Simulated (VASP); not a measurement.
# VGa2 (P6/mmm) in VASP: single point with PBE

Aim: the single point of VGa2 with PBE.

Everything below comes from runs of VASP 6.6.1. Logs are shortened: lines on timing, memory, paths and dates and some standing lists are left out, and cuts for length are marked.

### 1 The cell of the first run

It takes space group P6/mmm (No. 191, hexagonal). The conventional cell has a = 4.393 Å, b = 4.393 Å, c = 2.646 Å, α = 90.00°, β = 90.00°, γ = 120.00°. V (site symmetry 6/mmm) has 2 V at 2.65 Å and 12 Ga at 2.86 Å within 3.5 Å. Ga (site symmetry -6m2) has 5 Ga at 2.54 to 2.65 Å and 6 V at 2.86 Å within 3.3 Å.

### 2 Single point, PBE, collinear spin, ferromagnetic start

Contents of INCAR:

```
  ALGO = Normal
  EDIFF = 1E-6
  ENCUT = 520
  GGA = PE
  ISIF = 2
  ISMEAR = 0
  ISPIN = 2
  LASPH = True
  LCHARG = False
  LMAXMIX = 4
  LORBIT = 11
  LREAL = False
  LWAVE = False
  MAGMOM = 2.3 0 0
  NBANDS = 30
  NELM = 150
  PREC = Accurate
  SIGMA = 0.1
```

Contents of KPOINTS:

```
k-points
0
Gamma
  12 12 12
```

Contents of POSCAR:

```
VGa2
1.0
    4.3930954753      0.0000000000      0.0000000000
   -2.1965477376      3.8045322828      0.0000000000
    0.0000000000      0.0000000000      2.6464140707
V Ga
1 2
Direct
    0.0000000000      0.0000000000      0.0000000000
    0.3333333333      0.6666666667      0.5000000000
    0.6666666667      0.3333333333      0.5000000000
```

Potentials or basis: VASP PAW PBE potentials, release 64 (V_sv, Ga_d).

On the command line:

```
> cat potpaw_PBE.64/V_sv/POTCAR potpaw_PBE.64/Ga_d/POTCAR > POTCAR
> mpirun -np 1 vasp_std > vasp.out
```

OUTCAR:

```text
EDIFF = 1E-6
   ENCUT = 520
   GGA = PE
   ISIF = 2
   ISMEAR = 0
   ISPIN = 2
   LASPH = True
   LORBIT = 11
   LREAL = False
   NELM = 150
   PREC = Accurate

 ion  position               nearest neighbor table
   1  0.000  0.000  0.000-   2 2.86   3 2.86   2 2.86   3 2.86   2 2.86   2 2.86   3 2.86   3 2.86
                             3 2.86   3 2.86   2 2.86   2 2.86
   2  0.333  0.667  0.500-   3 2.54   3 2.54   3 2.54   1 2.86   1 2.86   1 2.86   1 2.86   1 2.86
                             1 2.86
   3  0.667  0.333  0.500-   2 2.54   2 2.54   2 2.54   1 2.86   1 2.86   1 2.86   1 2.86   1 2.86
                             1 2.86

  LATTYP: Found a hexagonal cell.
 ALAT       =     4.3930954753
 C/A-ratio  =     0.6024030403

  Lattice vectors:

 A1 = (   4.3930954753,   0.0000000000,   0.0000000000)
 A2 = (  -2.1965477376,   3.8045322828,   0.0000000000)
 A3 = (   0.0000000000,   0.0000000000,   2.6464140707)

Analysis of symmetry for initial positions (statically):
=====================================================================
 Subroutine PRICEL returns:
 Original cell was already a primitive cell.

 Routine SETGRP: Setting up the symmetry group for a
 hexagonal supercell.

 Subroutine GETGRP returns: Found 24 space group operations
 (whereof 24 operations were pure point group operations)
 out of a pool of 24 trial point group operations.

The static configuration has the point symmetry D_6h.

Analysis of symmetry for dynamics (positions and initial velocities):
=====================================================================
 Subroutine PRICEL returns:
 Original cell was already a primitive cell.

 Routine SETGRP: Setting up the symmetry group for a
 hexagonal supercell.

 Subroutine GETGRP returns: Found 24 space group operations
 (whereof 24 operations were pure point group operations)
 out of a pool of 24 trial point group operations.

The dynamic configuration has the point symmetry D_6h.

Analysis of structural, dynamic, and magnetic symmetry:
=====================================================================
 Subroutine PRICEL returns:
 Original cell was already a primitive cell.

 Routine SETGRP: Setting up the symmetry group for a
 hexagonal supercell.

 Subroutine GETGRP returns: Found 24 space group operations
 (whereof 24 operations were pure point group operations)
 out of a pool of 24 trial point group operations.

The overall configuration has the point symmetry D_6h.

 Subroutine INISYM returns: Found 24 space group operations
 (whereof 24 operations are pure point group operations),
 and found     1 'primitive' translations
[... 122 lines left out ...]
   GGA     = PE    functional components
   LHFCALC =     F    Hartree Fock is set to
   AEXX    =    0.0000 exact exchange contribution
   IVDW    =     0    specifies the selected vdW correction
   LEPSILON=     F    determine dielectric tensor
   LRPA    =     F    only Hartree local field effects (RPA)
 spin polarized calculation
 Gauss-broadening in eV      SIGMA  =   0.10
  energy-cutoff  :      520.00
  volume of cell :       44.23
 maximum number of plane-waves:      1210
 NGX is ok and might be reduce to    36
   NGX = 17   NGY = 17   NGZ =  9

 number of electron      38.9999989 magnetization       0.0003941

 Free energy of the ion-electron system (eV)
  ---------------------------------------------------
  ext. energy  EPLUGINS =         0.00000000
  ---------------------------------------------------
  free energy    TOTEN  =       -14.83887177 eV

  energy without entropy =      -14.82963453  energy(sigma->0) =      -14.83425315

 E-fermi :   8.2812     XC(G=0): -12.3363

 val. band max:        8.2735598136   @ k =   0.5000   0.0000   0.2500
 cond. band min:       8.2829531845   @ k =   0.1667   0.1667   0.3333
 fundamental gap:      0.0093933710
 Fermi energy:         8.2811559100

 spin component 1

 k-point     1 :       0.0000    0.0000    0.0000
  band No.  band energies     occupation
      1     -55.8417      1.00000
      2     -29.7283      1.00000
      3     -29.7283      1.00000
      4     -29.3656      1.00000
      5      -7.0103      1.00000
      6      -6.7759      1.00000
[... 781 lines left out ...]
     29      20.6237      0.00000
     30      20.7828      0.00000

 [... further k-points ...]

 spin component 2

 k-point     1 :       0.0000    0.0000    0.0000
  band No.  band energies     occupation
      1     -55.8412      1.00000
      2     -29.7277      1.00000
      3     -29.7277      1.00000
      4     -29.3654      1.00000
      5      -7.0103      1.00000
      6      -6.7759      1.00000
[... 781 lines left out ...]
     29      20.6237      0.00000
     30      20.7829      0.00000

 [... further k-points ...]

------------------------ aborting loop because EDIFF is reached ----------------------------------------

  FORCE on cell =-STRESS in cart. coord.  units (eV):
  Direction    XX          YY          ZZ          XY          YZ          ZX
  --------------------------------------------------------------------------------------
  -------------------------------------------------------------------------------------
  Total        0.0643365      0.0643365      0.0632407      0.0000000     -0.0000000      0.0000000
  in kB        2.3304433      2.3304433      2.2907507      0.0000000     -0.0000000      0.0000000
  external PRESSURE =       2.3172124 kB  Pullay stress =       0.0000000 kB

 VOLUME and BASIS-vectors are now :
 -----------------------------------------------------------------------------
  energy-cutoff  :      520.00
  volume of cell :       44.23
      direct lattice vectors                 reciprocal lattice vectors
     4.393095475  0.000000000  0.000000000     0.227629926  0.131422199  0.000000000
    -2.196547738  3.804532283  0.000000000     0.000000000  0.262844399  0.000000000
     0.000000000  0.000000000  2.646414071     0.000000000  0.000000000  0.377869817

 POSITION                                       TOTAL-FORCE (eV/Angst)
 -----------------------------------------------------------------------------------
      0.00000      0.00000      0.00000        -0.000000      0.000000      0.000000
     -0.00000      2.53635      1.32321        -0.000000     -0.000000     -0.000000
      2.19655      1.26818      1.32321         0.000000      0.000000      0.000000
 -----------------------------------------------------------------------------------
    total drift:                                0.000000      0.000000     -0.000000

  FREE ENERGIE OF THE ION-ELECTRON SYSTEM (eV)
  ---------------------------------------------------
  free  energy   TOTEN  =       -14.8388717674 eV

  energy  without entropy=      -14.8296345292  energy(sigma->0) =      -14.83425315

 total charge

# of ion       s       p       d       tot
------------------------------------------
    1        2.226   6.146   3.085  11.458
    2        0.883   0.873   9.997  11.754
    3        0.883   0.873   9.997  11.754
--------------------------------------------------
tot          3.993   7.893  23.079  34.965

 magnetization (x)

# of ion       s       p       d       tot
------------------------------------------
    1       -0.000   0.000   0.000   0.000
    2       -0.000  -0.000   0.000  -0.000
    3       -0.000  -0.000   0.000  -0.000
--------------------------------------------------
tot         -0.000  -0.000   0.000   0.000
```

OSZICAR:

```text
N       E                     dE             d eps       ncg     rms          rms(c)
DAV:   1     0.312544646782E+03    0.31254E+03   -0.18330E+04 18086   0.231E+03
DAV:   2     0.142560323025E+02   -0.29829E+03   -0.28735E+03 16106   0.500E+02
DAV:   3    -0.154899376517E+02   -0.29746E+02   -0.29365E+02 17796   0.134E+02
DAV:   4    -0.161632895345E+02   -0.67335E+00   -0.67274E+00 18384   0.227E+01
DAV:   5    -0.161772209273E+02   -0.13931E-01   -0.13931E-01 19004   0.319E+00    0.172E+01
DAV:   6    -0.166080994186E+02   -0.43088E+00   -0.30943E+01 16992   0.244E+01    0.115E+01
DAV:   7    -0.149418999463E+02    0.16662E+01   -0.17438E+01 17190   0.205E+01    0.447E+00
DAV:   8    -0.148260487692E+02    0.11585E+00   -0.80718E-01 17340   0.434E+00    0.152E+00
DAV:   9    -0.148307688291E+02   -0.47201E-02   -0.36091E-02 18904   0.113E+00    0.810E-01
DAV:  10    -0.148315277905E+02   -0.75896E-03   -0.46954E-03 19504   0.408E-01    0.355E-01
DAV:  11    -0.148332060373E+02   -0.16782E-02   -0.53114E-03 18862   0.327E-01    0.321E-01
DAV:  12    -0.148357734817E+02   -0.25674E-02   -0.57258E-03 17624   0.239E-01    0.257E-01
DAV:  13    -0.148377666198E+02   -0.19931E-02   -0.61571E-03 17636   0.232E-01    0.172E-01
DAV:  14    -0.148388218151E+02   -0.10552E-02   -0.95142E-03 17180   0.307E-01    0.219E-02
DAV:  15    -0.148388686587E+02   -0.46844E-04   -0.26005E-04 18044   0.107E-01    0.316E-02
DAV:  16    -0.148388714784E+02   -0.28197E-05   -0.11057E-05 19156   0.158E-02    0.698E-03
DAV:  17    -0.148388717674E+02   -0.28897E-06   -0.92274E-07 11232   0.529E-03
   1 F= -.14838872E+02 E0= -.14834253E+02  d E =-.923724E-02  mag=     0.0010
```

Run time: 2.9 min. Hardware: 1 thread of Intel Xeon Platinum 8488C (Sapphire Rapids), shared host; peak memory 0.37 GiB.

Results:

```
Free energy                                           : -14.8389 eV
Pressure                                              : 0.2 GPa
Net moment                                            : 0.00 μB per cell
Valence electrons inside the program's atomic spheres : V 11.46; Ga 11.75
```

Caveat: the moments typed at the start vanished in this run.
